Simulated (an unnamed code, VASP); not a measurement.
# Zn64O63 (V_O) in two plane-wave programs

Wanted: the spread between two codes on one cell, functional and k mesh. Of the first pair: The structure shown is the start of the unnamed-code relaxation below; VASP solves that cell, so the two are compared at the walk's first step.

Main program and level: unnamed code; plane waves, with VASP 6.6.1 beside it; HSE06 form with 37.5 % exact exchange.

## 1. Starting point

The cell holds 127 atoms: 64 Zn and 63 O. Its edges and angles: a = 15.357 Å, b = 15.357 Å, c = 12.301 Å, α = 125.3°, β = 125.3°, γ = 94.3°. It derives from ZnO (ZnO (P6_3mc)). Nearest the centre at fractional (0.553, 0.387, 0.500): Zn46 at 2.45 Å, Zn8 at 2.45 Å, Zn61 at 2.46 Å, Zn12 at 2.51 Å, O71 at 3.22 Å, O102 at 3.23 Å, O111 at 3.23 Å, O109 at 3.23 Å. The cell carries charge +2.

## 2. The unnamed code: relaxation, HSE06 form with 37.5 % exact exchange

The unnamed code runs on its default PAW (the set named soft_2) files.

The two programs are compared at the cell with which this relaxation starts, whose forces are those of its first step.

Input file input.yaml:

```yaml
crystal:
  checkpoint: "../qp2.relax.run"
  host: checkpoint
total_charge: 2
basis:
  ecutwfc: 420
  xc_grid: 2
hamiltonian:
  xc: { preset: hse06, exx: 0.375 }
kpoints:
  mp_grid: { grid: [1, 1, 1] }
scf:
  occupations: { method: fixed }
  max_iter: 60
output:
  forces: true
  charged_corrections:
    epsilon: [5.35, 5.35, 5.38]
    static_epsilon: [10.39, 10.39, 11.4]
    defect_position: [0.553438, 0.386771, 0.5]
relax:
  f_tol: 0.02
  max_steps: 40
  escape_saddle: false
checkpoint:
  read: "../qp2.relax.run"
  write: "../qp2.hrelax.run"
  compress: false
  write_wavefunctions: true
  write_every: 100000
```

On the command line:

```sh
$ dft run input.yaml --threads 10 --pin off --max-ram 65945MiB --backend cuda --events-out ev --progress --plain --runs-dir out
```

Numbers of over 12 decimals in the logs are rounded to 6 here.

Output:

```text
Warning: checkpoint.read: hamiltonian.xc differs: saved pbesol, current {"exchange":"pbe","correlation":"pbe","exx":{"coeff":0.375,"omega":0.207870}}; the SCF iterates under this deck's functional from the saved state
crystal.checkpoint: the structure is that of <dir>, a `relax` run, at its step 6: its result, under pbesol at a charge of 2 e; 127 atoms read, 0 with a starting moment; this deck's functional is {"exchange":"pbe","correlation":"pbe","exx":{"coeff":0.375,"omega":0.207870}}; crystal.structure_sha256 for this input is
Engine: dft, x86_64-unknown-linux-gnu
Pseudopotentials: kind: paw
Pseudopotential: Zn, paw, valence charge 12, recommended cutoff 420 eV (normal), Zn.paw
Pseudopotential: O, paw, valence charge 6, recommended cutoff 420 eV (normal), O.paw
Functional definition: unnamed
  parameter a_1 = 0.375
  parameter omega_1 = 0.207870/angstrom
  exchange = pbe_x + (-a_1)*pbe_x_sr(omega_1) + a_1*exact_x_sr(omega_1)
  correlation = pbe_c
davidson cushion auto → on  (no smearing: the cushion is to keep the highest requested band from converging to the state above it; pin scf.eigensolver.cushion to override)
device memory: the entry about to start is reckoned to put 5.4 GiB on a device that reports 78.6 GiB free
GPU FFT provider: cuFFT
GPU libraries: cuBLAS 13.8.2, cuFFT 12.4.0, cuSOLVER 12.3.4
Crystal: 127 atoms, lattice volume = 1528.572 Å³
Basis set: ecut = 420 eV, 29931 PW (Γ), exchange–correlation on 216×216×180 points (8 copies of the dense FFT grid, shifted against one another)
Bands: 699, of which v1, the nominal top of the filled ones, is band 572 counted from 1 (571 counted from 0)
Symmetry: 1 space group operations
Space group: P1 (ITA 1), of the structure as read, at distance tolerance 1.2e-4 Å
k-points: 1
Non-local potential: Zn, projectors of the file, l = 0: 2, l = 1: 2, l = 2: 3, l = 3: 1
Non-local potential: O, projectors of the file, l = 0: 2, l = 1: 2, l = 2: 1
PAW form: soft (Blöchl's): semilocal exchange-correlation on the pseudo side does not see the compensation charge
PAW frozen core: Zn, regenerated for the run's functional, and the local potential with it (the file was generated under x = pbe(κ = 0.804, μ = 0.219515), c = pbe(β = 0.066725))
PAW frozen core: O, regenerated for the run's functional, and the local potential with it (the file was generated under x = pbe(κ = 0.804, μ = 0.219515), c = pbe(β = 0.066725))
PAW one-centre angular grid: Zn, 590 points (default); XC on 64 Gauss nodes
PAW one-centre angular grid: O, 110 points (default); XC on 96 Gauss nodes
Initial density: read from a saved state, or passed on in memory by an earlier SCF of this step, an earlier step, the calling program or the single point that the run made first
Initial wavefunctions: pseudopotential atomic-orbital guess
GPU buffer pool allocated for 1049760 grid points (all kernels)
GPU transforms: local potential and band sums: pruned to the plane-wave sphere, on 108×108×81
Functional: x = pbe(κ = 0.804, μ = 0.219515), c = pbe(β = 0.066725), warm-up for x = pbe(κ = 0.804, μ = 0.219515) + 0.375 (exact − pbe) at short range (hse, ω = 0.207870 Å⁻¹), c = pbe(β = 0.066725)
iter 1 solved again at ethr=3.17e-4 eV; its pass at ethr=1.00e-1 eV (dr2=3.62e0 eV) is discarded
SCF iter   1: F=—  HF=-248205.367817 eV  |F-HF|=—  |Δ(HF+E_count)|=         —  Δρ=1.75e-2  dr2=3.57e0  ethr=3.17e-4  ⟨swp⟩=6.0  Hψ=4992  notcnv=0
preconditioner: auto → none  [insulator: Δε(μ)=0.880 eV  Ē_g=12.652 eV  n_scr=472 (ndim 8)  ℏωp=32.1 eV  f_vac=0.043]
SCF iter   2: F=—  HF=-248204.588531 eV  |F-HF|=—  |Δ(HF+E_count)|=   7.79e-1  Δρ=9.49e-3  dr2=1.02e0  ethr=3.12e-4  ⟨swp⟩=3.0  Hψ=2111  notcnv=0
iter 3 solved again at ethr=6.83e-7 eV; its pass at ethr=8.92e-5 eV (dr2=7.81e-3 eV) is discarded
SCF iter   3: F=—  HF=-248204.306701 eV  |F-HF|=—  |Δ(HF+E_count)|=   2.82e-1  Δρ=7.38e-4  dr2=8.18e-3  ethr=6.83e-7  ⟨swp⟩=4.0  Hψ=3936  notcnv=0
SCF iter   4: F=—  HF=-248204.304637 eV  |F-HF|=—  |Δ(HF+E_count)|=   2.06e-3  Δρ=5.27e-4  dr2=2.05e-3  ethr=6.83e-7  ⟨swp⟩=3.0  Hψ=2064  notcnv=0
SCF iter   5: F=—  HF=-248204.305083 eV  |F-HF|=—  |Δ(HF+E_count)|=   4.46e-4  Δρ=2.40e-4  dr2=6.78e-4  ethr=1.79e-7  ⟨swp⟩=3.0  Hψ=1669  notcnv=0
SCF iter   6: F=—  HF=-248204.305013 eV  |F-HF|=—  |Δ(HF+E_count)|=   6.93e-5  Δρ=6.29e-5  dr2=3.62e-5  ethr=5.93e-8  ⟨swp⟩=3.0  Hψ=1656  notcnv=0
SCF iter   7: F=—  HF=-248204.305031 eV  |F-HF|=—  |Δ(HF+E_count)|=   1.81e-5  Δρ=1.69e-5  dr2=1.83e-6  ethr=3.16e-9  ⟨swp⟩=4.0  Hψ=2256  notcnv=0
SCF iter   8: F=—  HF=-248204.305034 eV  |F-HF|=—  |Δ(HF+E_count)|=   2.80e-6  Δρ=8.74e-6  dr2=9.83e-7  ethr=1.60e-10  ⟨swp⟩=4.0  Hψ=2176  notcnv=0
[...]
- { symbol: Zn, position: [0.165583, 0.333592, 0.500560] }
    - { symbol: Zn, position: [0.416982, 0.077074, 0.500562] }
    - { symbol: Zn, position: [0.417017, 0.337461, 0.759788] }
    - { symbol: O, position: [0.055713, 0.138088, 0.752126] }
    - { symbol: O, position: [0.052863, 0.386690, 0.500561] }
    - { symbol: O, position: [0.308516, 0.142094, 0.500561] }
    - { symbol: O, position: [0.302604, 0.387660, 0.751352] }
    - { symbol: O, position: [0.011154, 0.178409, 0.500560] }
    - { symbol: O, position: [0.010679, 0.428368, 0.750381] }
    - { symbol: O, position: [0.263538, 0.179759, 0.750800] }
    - { symbol: O, position: [0.261531, 0.428270, 0.500561] }
    - { symbol: Zn, position: [0.208540, 0.542163, 0.000594889] }
    - { symbol: Zn, position: [0.208478, 0.790712, 0.249919] }
    - { symbol: Zn, position: [0.459753, 0.546538, 0.251569] }
    - { symbol: Zn, position: [0.456604, 0.790568, -0.000339827] }
    - { symbol: Zn, position: [0.167767, 0.584817, 0.252812] }
    - { symbol: Zn, position: [0.167855, 0.833510, -0.000314159] }
    - { symbol: Zn, position: [0.416975, 0.584797, 0.00118792] }
    - { symbol: Zn, position: [0.416975, 0.832300, 0.249840] }
    - { symbol: O, position: [0.054116, 0.637736, 0.250846] }
    - { symbol: O, position: [0.053188, 0.885777, -0.00257474] }
    - { symbol: O, position: [0.302957, 0.636274, -0.000355201] }
    - { symbol: O, position: [0.302487, 0.884770, 0.247734] }
    - { symbol: O, position: [0.011551, 0.678333, -0.000570638] }
    - { symbol: O, position: [0.013297, 0.929517, 0.250317] }
    - { symbol: O, position: [0.261844, 0.678195, 0.250380] }
    - { symbol: O, position: [0.262642, 0.929647, 0.000672562] }
    - { symbol: Zn, position: [0.208015, 0.541893, 0.500564] }
    - { symbol: Zn, position: [0.208309, 0.791419, 0.749283] }
    - { symbol: Zn, position: [0.456304, 0.541703, 0.750287] }
    - { symbol: Zn, position: [0.458468, 0.792600, 0.500563] }
    - { symbol: Zn, position: [0.166919, 0.583154, 0.749739] }
    - { symbol: Zn, position: [0.168742, 0.834119, 0.500559] }
    - { symbol: Zn, position: [0.416872, 0.585711, 0.500558] }
    - { symbol: Zn, position: [0.415515, 0.832566, 0.748309] }
    - { symbol: O, position: [0.054223, 0.637585, 0.750129] }
    - { symbol: O, position: [0.054914, 0.886355, 0.500559] }
    - { symbol: O, position: [0.303679, 0.636500, 0.500561] }
    - { symbol: O, position: [0.303828, 0.887449, 0.750271] }
    - { symbol: O, position: [0.012224, 0.679210, 0.500561] }
    - { symbol: O, position: [0.012264, 0.929106, 0.749966] }
    - { symbol: O, position: [0.261451, 0.678589, 0.750004] }
    - { symbol: O, position: [0.263084, 0.930818, 0.500561] }
    - { symbol: Zn, position: [0.708508, 0.042130, 0.000531038] }
    - { symbol: Zn, position: [0.709218, 0.291248, 0.246164] }
    - { symbol: Zn, position: [0.957179, 0.042150, 0.250575] }
    - { symbol: Zn, position: [0.957508, 0.291472, 0.00146666] }
    - { symbol: Zn, position: [0.666453, 0.078653, 0.245781] }
[...]
- { symbol: Zn, position: [0.709192, 0.542580, 0.500559] }
    - { symbol: Zn, position: [0.708744, 0.795528, 0.749549] }
    - { symbol: Zn, position: [0.963613, 0.545644, 0.754956] }
    - { symbol: Zn, position: [0.958929, 0.791714, 0.500557] }
    - { symbol: Zn, position: [0.694126, 0.631399, 0.810635] }
    - { symbol: Zn, position: [0.667823, 0.835169, 0.500561] }
    - { symbol: Zn, position: [0.917758, 0.584300, 0.500561] }
    - { symbol: Zn, position: [0.916373, 0.833224, 0.747903] }
    - { symbol: O, position: [0.552192, 0.637001, 0.750007] }
    - { symbol: O, position: [0.553960, 0.886911, 0.500562] }
    - { symbol: O, position: [0.803399, 0.636387, 0.500561] }
    - { symbol: O, position: [0.804618, 0.887852, 0.750167] }
    - { symbol: O, position: [0.512451, 0.678939, 0.500560] }
    - { symbol: O, position: [0.512028, 0.928378, 0.750746] }
    - { symbol: O, position: [0.762336, 0.679596, 0.750806] }
    - { symbol: O, position: [0.763042, 0.929726, 0.500561] }
```

Elapsed: 59 s, on 1 × NVIDIA H100 80GB HBM3 with 10 threads of AMD EPYC 7R13 (Zen 3), shared host; peak memory 3.4 GiB.

Reading the cycles: dr2 is the Hartree energy of the density residual (eV), the measure of convergence; HF is the Harris–Foulkes estimate of the energy, which meets the free energy F at convergence.

## 3. VASP: single point, HSE06 form with 37.5 % exact exchange, start cell, pair 1

The same cell, functional and mesh now go to VASP, with its own data sets.

Lines of VASP's logs that name or quote its potential files are left out.

The run reads the wave functions of an earlier VASP run, which isn't shown here.

Input file INCAR:

```
SYSTEM = Zn64O63
PREC = Accurate
ENCUT = 520
EDIFF = 1E-06
NELM = 100
ISMEAR = 0
SIGMA = 0.01
LREAL = Auto
ALGO = Normal
LHFCALC = .TRUE.
AEXX = 0.375
GGA = PE
HFSCREEN = 0.208
LASPH = .TRUE.
NELECT = 1144
NBANDS = 663
PRECFOCK = Fast
LORBIT = 11
LWAVE = .FALSE.
LCHARG = .FALSE.
ISIF = 2
```

Input file POSCAR:

```
Zn64O63
1.0
   -9.7501266201      5.6292382288     10.4437671849
    9.7501266201     -5.6292382288     10.4437671849
    3.2500422067      5.6292382288    -10.4437671849
Zn O
64 63
Direct
    0.2066451920      0.0391711486      0.9971631531
    0.2064204679      0.2919199443      0.2507269836
    0.4569148798      0.0386815602      0.2479733406
    0.4603437123      0.2913303242      0.9980116980
    0.1590093805      0.0792117284      0.2427138363
    0.1625488385      0.3337761747      0.9966344410
    0.4167181382      0.0823561657      0.9972134421
    0.3834962762      0.3210470862      0.1903555310
[... 3 atom lines left out ...]
    0.4336102007      0.2666118599      0.5006054889
    0.1636697196      0.0805711324      0.7420130551
[... 1 atom line left out ...]
    0.4169392096      0.0780936363      0.5006268043
    0.4168583576      0.3370880092      0.7584350727
[... 2 atom lines left out ...]
    0.4597072594      0.5461308312      0.2513263459
[... 7 atom lines left out ...]
    0.4562964069      0.5418099174      0.7505079286
[... 3 atom lines left out ...]
    0.4166587147      0.5861866077      0.5005536773
[... 2 atom lines left out ...]
    0.7093441644      0.2910523666      0.2463617215
[... 2 atom lines left out ...]
    0.6667295641      0.0794140982      0.2464694636
[... 4 atom lines left out ...]
    0.7095347573      0.2912590619      0.7531806779
[... 3 atom lines left out ...]
    0.6939940639      0.3205190523      0.5004823163
[... 1 atom line left out ...]
    0.9208061457      0.3334687000      0.7545768050
    0.7100265988      0.5425483638      0.0039534864
[... 2 atom lines left out ...]
    0.9627763760      0.7937632539      0.0029394513
[... 2 atom lines left out ...]
    0.9200293398      0.5856558411      0.0038054738
[... 1 atom line left out ...]
    0.7086681500      0.5418163751      0.5005134790
    0.7088856794      0.7953409535      0.7497029194
    0.9636267121      0.5452996925      0.7548374001
[... 1 atom line left out ...]
    0.6936737986      0.6312829670      0.8107779348
[... 5 atom lines left out ...]
    0.3024753350      0.1348648363      0.9975306736
    0.3023352580      0.3880836741      0.2518124485
[... 2 atom lines left out ...]
    0.2601819450      0.1777545218      0.2475721121
[... 8 atom lines left out ...]
    0.2615358495      0.4283008560      0.5006018284
[... 4 atom lines left out ...]
    0.0118487065      0.6783906690      0.9996755327
[... 2 atom lines left out ...]
    0.2625001011      0.9291217219      0.0003337772
[... 8 atom lines left out ...]
    0.5514141401      0.1343756167      0.2471630698
[... 3 atom lines left out ...]
    0.5127310940      0.1793092593      0.0014849366
    0.5119850596      0.4291580759      0.2498787792
[... 1 atom line left out ...]
    0.7627357437      0.4293388637      0.0007774653
[... 2 atom lines left out ...]
    0.8047568312      0.3876828360      0.7538075223
    0.5128853146      0.1772130753      0.5005725257
    0.5131863315      0.4307740182      0.7535814409
[... 1 atom line left out ...]
    0.7628072652      0.4289578229      0.5006139094
[... 2 atom lines left out ...]
    0.8054783520      0.6378548531      0.0035175971
[... 5 atom lines left out ...]
    0.5510804996      0.6368932539      0.7493563544
[... 3 atom lines left out ...]
    0.5124447718      0.6788073648      0.5004955474
[... 1 atom line left out ...]
    0.7625628415      0.6797520879      0.7510811176
    0.7629857322      0.9294107762      0.5005789603
```

Input file KPOINTS:

```
Automatic mesh
0
Gamma
1 1 1
0 0 0
```

Potentials, in the order of the species: Zn and O (PBE family, release 64).

On the command line:

```sh
$ export OMP_NUM_THREADS=3
$ mpirun -np 1 vasp_gam
```

Output:

```text
[banner, memory and clock lines left out]
running    1 mpi-ranks, on    1 nodes
[...]
Offloading initialized ...    1 GPUs detected
[...]
LDA part: xc-table for (Slater+PW92), standard interpolation
 found WAVECAR, reading the header
 POSCAR, INCAR and KPOINTS ok, starting setup
[...]
reading WAVECAR
 the WAVECAR file was read successfully
 initial charge from wavefunction
 entering main loop
       N       E                     dE             d eps       ncg     rms          rms(c)
DAV:   1    -0.800696249772E+03   -0.80070E+03   -0.93694E+01  1613   0.680E+01    0.198E+01
DAV:   2    -0.801242608624E+03   -0.54636E+00   -0.45094E+01  1588   0.203E+01    0.743E+00
DAV:   3    -0.801246699379E+03   -0.40908E-02   -0.43702E+00  1652   0.744E+00    0.389E+00
DAV:   4    -0.801286016919E+03   -0.39318E-01   -0.80118E-01  1436   0.163E+00    0.220E+00
[...]
DAV:  14    -0.801248518074E+03    0.79998E-06   -0.20899E-05  1341   0.133E-02    0.148E-02
DAV:  15    -0.801248516651E+03    0.14230E-05   -0.21290E-06   989   0.140E-02    0.926E-03
DAV:  16    -0.801248516354E+03    0.29641E-06   -0.71842E-06  1404   0.101E-02
   1 F= -.80124852E+03 E0= -.80124852E+03  d E =-.515537E-25
```

Hardware: 1 × NVIDIA H100 80GB HBM3 (shared with other runs) with 1 MPI rank × 3 threads of AMD EPYC 7R13 (Zen 3), shared host.

From OUTCAR (step 3):

```text
  FREE ENERGIE OF THE ION-ELECTRON SYSTEM (eV)
  ---------------------------------------------------
  free  energy   TOTEN  =      -801.2485163542 eV

  energy  without entropy=     -801.2485163542  energy(sigma->0) =     -801.24851635
```

The run ends at a pressure of -1.07 GPa, with forces up to 0.15 eV/Å.

## 4. Comparison

Known differences besides the potentials themselves: exact exchange at q = 0 is treated differently, which shows on coarse meshes; VASP keeps PBE cores, the unnamed code makes them for the functional; fixed occupations in the unnamed code, narrow Gaussian smearing in VASP; the cutoff is 420 eV in the unnamed code and 520 eV in VASP (PREC = Accurate, projectors in real space); VASP takes a coarser grid for exact exchange (PRECFOCK = Fast). Total energies have different zeros and are not compared.

Forces on 7 of the 127 atoms, those with the largest forces and the largest differences (eV/Å; atoms numbered as in POSCAR):

| atom | unnamed code x, y, z | VASP x, y, z |
| --- | --- | --- |
| O67 | 0.146, -0.001, 0.112 | 0.115, 0.002, 0.090 |
| O68 | -0.159, 0.007, 0.103 | -0.126, 0.013, 0.080 |
| O97 | 0.078, 0.127, 0.104 | 0.066, 0.097, 0.080 |
| O107 | -0.068, -0.129, 0.104 | -0.048, -0.105, 0.080 |
| O111 | -0.018, 0.009, -0.160 | -0.003, 0.002, -0.133 |
| O114 | 0.075, -0.127, 0.110 | 0.055, -0.101, 0.089 |
| O120 | -0.087, 0.134, 0.101 | -0.076, 0.105, 0.080 |

The forces differ by 7.9 meV/Å r.m.s., which is 24.9 % of the r.m.s. force of 0.032 eV/Å (both taken over all components). The cell carries a charge of +2 e against a uniform background, so its pressure also hangs on how the neutralising background is counted, and in a defect's cell a gap may be the spacing between its levels.

## 5. The unnamed code: relaxation, HSE06 form with 37.5 % exact exchange

This run makes the geometry at which the two programs are then compared.

The structure compared here is the end of the unnamed-code relaxation.

This is the run of step 2 again, met here at its other cell.

(Part 1 of 2 ends here.)

[Lines on the potential files, build, host, timing and source positions are cut from VASP's logs without a mark.]

[Logs are printed without paths, hosts, clocks, repeated set-up lines and the standing remarks that a program may print on its own settings, such as how far it seeks lower states.]

[Hosts, paths, dates, database ids (printed as entryN), source tags and the programs' standing remarks are cut or masked in the printed files.]

[VASP runs that did not converge can be left out without a line of their own.]
